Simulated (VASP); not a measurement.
# Li3Au in VASP: notebook, part 2 of 2

VASP 6.6.1. The steps go on from the part before.

### Step 4. Single point, PBEsol

This run uses another cell than the first one, of 15.64 Å³/atom.

INCAR reads:

```
PREC     = Accurate       # precision mode
ENCUT    = 750            # plane-wave cutoff, eV
EDIFF    = 1E-6           # SCF threshold, eV
ISMEAR   = 0              # smearing method
SIGMA    = 0.1            # smearing width, eV
LREAL    = False          # projectors in reciprocal space
LASPH    = True           # aspherical terms in the spheres
NELM     = 120            # most SCF steps
ALGO     = Normal         # electronic algorithm
ISIF     = 2              # what is computed and relaxed
LWAVE    = False          # write WAVECAR
LCHARG   = False          # write CHGCAR
GGA      = PS             # functional
NBANDS   = 18             # bands
GGA_COMPAT= False
```

KPOINTS reads:

```
Automatic mesh
0
Gamma
  6 6 6
```

POSCAR reads:

```
Li3Au
1.0
    0.0000000000      3.1510000000      3.1510000000
    3.1510000000      0.0000000000      3.1510000000
    3.1510000000      3.1510000000      0.0000000000
Li Au
3 1
Direct
    0.2500000000      0.2500000000      0.2500000000
    0.7500000000      0.7500000000      0.7500000000
    0.5000000000      0.5000000000      0.5000000000
    0.0000000000      0.0000000000      0.0000000000
```

Potentials or basis: VASP PAW PBE potentials, release 64 (Li_sv, Au).

Launch:

```bash
$ cat potpaw_PBE.64/Li_sv/POTCAR potpaw_PBE.64/Au/POTCAR > POTCAR
$ mpirun -np 1 vasp_std > vasp.out
```

OUTCAR:

```text
PREC = Accurate
   ENCUT = 750
   EDIFF = 1E-6
   ISMEAR = 0
   LREAL = False
   LASPH = True
   NELM = 120
   ISIF = 2
   GGA = PS

 ion  position               nearest neighbor table
   1  0.250  0.250  0.250-   4 2.73   4 2.73   4 2.73   4 2.73
   2  0.750  0.750  0.750-   4 2.73   4 2.73   4 2.73   4 2.73
   3  0.500  0.500  0.500-
   4  0.000  0.000  0.000-   2 2.73   2 2.73   2 2.73   1 2.73   2 2.73   1 2.73   1 2.73   1 2.73

  LATTYP: Found a face centered cubic cell.
 ALAT       =     6.3020000000

  Lattice vectors:

 A1 = (   0.0000000000,   3.1510000000,   3.1510000000)
 A2 = (   3.1510000000,   0.0000000000,   3.1510000000)
 A3 = (   3.1510000000,   3.1510000000,   0.0000000000)

Analysis of symmetry for initial positions (statically):
=====================================================================
 Subroutine PRICEL returns:
 Original cell was already a primitive cell.

 Routine SETGRP: Setting up the symmetry group for a
 face centered cubic supercell.

 Subroutine GETGRP returns: Found 48 space group operations
 (whereof 48 operations were pure point group operations)
 out of a pool of 48 trial point group operations.

The static configuration has the point symmetry O_h .

Analysis of symmetry for dynamics (positions and initial velocities):
=====================================================================
 Subroutine PRICEL returns:
 Original cell was already a primitive cell.

 Routine SETGRP: Setting up the symmetry group for a
 face centered cubic supercell.

 Subroutine GETGRP returns: Found 48 space group operations
 (whereof 48 operations were pure point group operations)
 out of a pool of 48 trial point group operations.

The dynamic configuration has the point symmetry O_h .

 Subroutine INISYM returns: Found 48 space group operations
 (whereof 48 operations are pure point group operations),
 and found     1 'primitive' translations

----------------------------------------------------------------------------------------

                                     Primitive cell

  volume of cell :      62.5713

  direct lattice vectors                    reciprocal lattice vectors
     0.000000000  3.151000000  3.151000000    -0.158679784  0.158679784  0.158679784
     3.151000000  0.000000000  3.151000000     0.158679784 -0.158679784  0.158679784
     3.151000000  3.151000000  0.000000000     0.158679784  0.158679784 -0.158679784

  length of vectors
     4.456186935  4.456186935  4.456186935     0.274841448  0.274841448  0.274841448

  position of ions in fractional coordinates (direct lattice)
     0.250000000  0.250000000  0.250000000
     0.750000000  0.750000000  0.750000000
     0.500000000  0.500000000  0.500000000
     0.000000000  0.000000000  0.000000000

  ion indices of the primitive-cell ions
   primitive index   ion index
                 1           1
                 2           2
                 3           3
                 4           4

----------------------------------------------------------------------------------------

 KPOINTS: Automatic mesh

Automatic generation of k-mesh.
 Grid dimensions read from file:
 generate k-points for:    6    6    6

 Generating k-lattice:

  Cartesian coordinates                     Fractional coordinates (reciprocal lattice)
    -0.026446631  0.026446631  0.026446631     0.166666667  0.000000000  0.000000000
     0.026446631 -0.026446631  0.026446631     0.000000000  0.166666667  0.000000000
     0.026446631  0.026446631 -0.026446631     0.000000000  0.000000000  0.166666667

  Length of vectors
     0.045806908  0.045806908  0.045806908

  Shift w.r.t. Gamma in fractional coordinates (k-lattice)
     0.000000000  0.000000000  0.000000000

 Subroutine IBZKPT returns following result:
 ===========================================

 Found     16 irreducible k-points:

 Following reciprocal coordinates:
            Coordinates               Weight
  0.000000  0.000000  0.000000      1.000000
  0.166667  0.000000  0.000000      8.000000
  0.333333  0.000000  0.000000      8.000000
  0.500000  0.000000  0.000000      4.000000
  0.166667  0.166667  0.000000      6.000000
  0.333333  0.166667  0.000000     24.000000
[... 8 lines left out ...]
 -0.333333  0.333333  0.166667     24.000000
 -0.333333  0.500000  0.166667     12.000000
   k-points           NKPTS =     16   k-points in BZ     NKDIM =     16   number of bands    NBANDS=     18
   number of dos      NEDOS =    301   number of ions     NIONS =      4
   total plane-waves  NPLWV =  64000
   dimension x,y,z NGX =    40 NGY =   40 NGZ =   40
   dimension x,y,z NGXF=    80 NGYF=   80 NGZF=   80
   ions per type =               3   1
   NGX,Y,Z   is equivalent  to a cutoff of  14.92, 14.92, 14.92 a.u.
   NGXF,Y,Z  is equivalent  to a cutoff of  29.85, 29.85, 29.85 a.u.
 SYSTEM =  unknown system
   PREC   = accura    normal or accurate (medium, high low for compatibility)
   ISTART =      0    job   : 0-new  1-cont  2-samecut
   ICHARG =      2    charge: 1-file 2-atom 10-const
   ISPIN  =      1    spin polarized calculation?
   LNONCOLLINEAR =      F non collinear calculations
   LSORBIT =      F    spin-orbit coupling
   LASPH  =      T    aspherical Exc in radial PAW
   ENCUT  =  750.0 eV  55.12 Ry    7.42 a.u.   9.95  9.95  9.95*2*pi/ulx,y,z
   NELM   =    120;   NELMIN=  2; NELMDL= -5     # of ELM steps
   EDIFF  = 0.1E-05   stopping-criterion for ELM
   LREAL  =      F    real-space projection
   EDIFFG = 0.1E-04   stopping-criterion for IOM
   NSW    =      0    number of steps for IOM
   IBRION =     -1    ionic relax: 0-MD 1-quasi-New 2-CG
   NFREE  =      0    steps in history (QN), initial steepest desc. (CG)
   ISIF   =      2    stress and relaxation
   ISYM   =      2    0-nonsym 1-usesym 2-fastsym
   POTIM  = 0.5000    time-step for ionic-motion
   TEBEG  =    0.0;   TEEND  =   0.0 temperature during run
   PSTRESS=    0.0 pullay stress
   NELECT =      20.0000    total number of electrons
   NUPDOWN=      -1.0000    fix difference up-down
   EMIN   =  10.00;   EMAX   =-10.00  energy-range for DOS
   EFERMI =   0.00;   METHOD = LEGACY
   ISMEAR =     0;   SIGMA  =   0.10  broadening in eV -4-tet -1-fermi 0-gaus
   EFERMI_NEDOS =   21; number of points for ismear=-14 and -15
   IALGO  =     38    algorithm
   IMIX   =      4    mixing-type and parameters
     AMIX     =   0.40;   BMIX     =  1.00
     AMIX_MAG =   1.60;   BMIX_MAG =  1.00
  volume/ion in A,a.u.               =      15.64       105.56
  Fermi-wavevector in a.u.,A,eV,Ry     =   1.119334  2.115235 17.046862  1.252909
  Thomas-Fermi vector in A             =   2.255972
   LORBIT       =      0    0 simple, 1 ext, 2 COOP (PROOUT), +10 PAW based schemes
   GGA     = PS    functional components
   LHFCALC =     F    Hartree Fock is set to
   AEXX    =    0.0000 exact exchange contribution
   IVDW    =     0    specifies the selected vdW correction
   LEPSILON=     F    determine dielectric tensor
   LRPA    =     F    only Hartree local field effects (RPA)
 non-spin polarized calculation
 Gauss-broadening in eV      SIGMA  =   0.10
  energy-cutoff  :      750.00
  volume of cell :       62.57
 maximum number of plane-waves:      2954
   NGX = 19   NGY = 19   NGZ = 19

 number of electron      19.9999995 magnetization

 Free energy of the ion-electron system (eV)
  ---------------------------------------------------
  ext. energy  EPLUGINS =         0.00000000
  ---------------------------------------------------
  free energy    TOTEN  =       -11.26185415 eV

  energy without entropy =      -11.24311642  energy(sigma->0) =      -11.25248528

 E-fermi :   3.6104     XC(G=0):  -9.1848

 val. band max:        3.5845555926   @ k =   0.5000   0.5000   0.0000
 cond. band min:       3.6219312008   @ k =   0.5000   0.3333   0.0000
 fundamental gap:      0.0373756082
 Fermi energy:         3.6104161127

 k-point     1 :       0.0000    0.0000    0.0000
  band No.  band energies     occupation
      1     -42.2222      2.00000
      2     -41.6435      2.00000
      3     -41.6298      2.00000
      4      -2.4481      2.00000
      5      -0.9412      2.00000
      6      -0.9412      2.00000
[... 313 lines left out ...]
      5      -0.8490      2.00000
      6      -0.6264      2.00000
[... 10 lines left out ...]
     17      14.2944      0.00000
     18      14.8475      0.00000

------------------------ aborting loop because EDIFF is reached ----------------------------------------

  FORCE on cell =-STRESS in cart. coord.  units (eV):
  Direction    XX          YY          ZZ          XY          YZ          ZX
  --------------------------------------------------------------------------------------
  -------------------------------------------------------------------------------------
  Total       -0.5828179     -0.5828179     -0.5828179      0.0000000     -0.0000000      0.0000000
  in kB      -14.9234156    -14.9234156    -14.9234156      0.0000000     -0.0000000      0.0000000
  external PRESSURE =     -14.9234156 kB  Pullay stress =       0.0000000 kB

 VOLUME and BASIS-vectors are now :
 -----------------------------------------------------------------------------
  energy-cutoff  :      750.00
  volume of cell :       62.57
      direct lattice vectors                 reciprocal lattice vectors
     0.000000000  3.151000000  3.151000000    -0.158679784  0.158679784  0.158679784
     3.151000000  0.000000000  3.151000000     0.158679784 -0.158679784  0.158679784
     3.151000000  3.151000000  0.000000000     0.158679784  0.158679784 -0.158679784

 POSITION                                       TOTAL-FORCE (eV/Angst)
 -----------------------------------------------------------------------------------
      1.57550      1.57550      1.57550         0.000000     -0.000000      0.000000
      4.72650      4.72650      4.72650        -0.000000     -0.000000     -0.000000
      3.15100      3.15100      3.15100         0.000000      0.000000     -0.000000
      0.00000      0.00000      0.00000         0.000000      0.000000     -0.000000
 -----------------------------------------------------------------------------------
    total drift:                               -0.000000      0.000000      0.000000

  FREE ENERGIE OF THE ION-ELECTRON SYSTEM (eV)
  ---------------------------------------------------
  free  energy   TOTEN  =       -11.2618541468 eV

  energy  without entropy=      -11.2431164228  energy(sigma->0) =      -11.25248528
```

It took 33 s on 1 thread of Intel Xeon 8481C, shared host; peak memory 0.25 GiB.

Results:

* Free energy: -11.2619 eV
* Pressure: -1.5 GPa
* Band gap on the k mesh: zero (bands 10 and 11 overlap by 4.54 eV)

Caveat: the PAW data sets were made with another functional, which shifts forces and pressure a little; spin-orbit coupling is left out, which moves the levels of the heavy elements.

### Step 5. Overview

```tsv
task	cell	k mesh	cutoff (eV)	gap on the mesh (eV)	pressure (GPa)
single point	a = 4.529, b = 4.529, c = 4.405 Å, angles 59.1, 59.1, 60.0°, 4 atoms, atomic positions A	14 × 14 × 14	520	none	-
relaxation of cell and atoms	relaxed from a = 4.456 Å, angles 60.0°, 4 atoms, atomic positions B	12 × 12 × 12	600	none	0.0
single point	a = 4.456 Å, angles 60.0°, 4 atoms, atomic positions B	6 × 6 × 6	750	none	-1.5
```

Alike in all rows: level PBEsol; potentials or basis VASP PAW PBE potentials, release 64 (Li_sv, Au); no spin polarisation; smearing gaussian 0.1 eV.

Caveats: the PAW data sets were made with another functional, which shifts forces and pressure a little; spin-orbit coupling is left out, which moves the levels of the heavy elements; the cutoff is under 1.25 times the usual one of these potentials, so pressure, stress and relaxed cells hold a basis-set (Pulay) error (at least some runs).

Total energies depend on the potentials used, so only differences within one code and one set of settings carry meaning.

The gap in the log of VASP goes by the Fermi energy; the results here count the filled bands.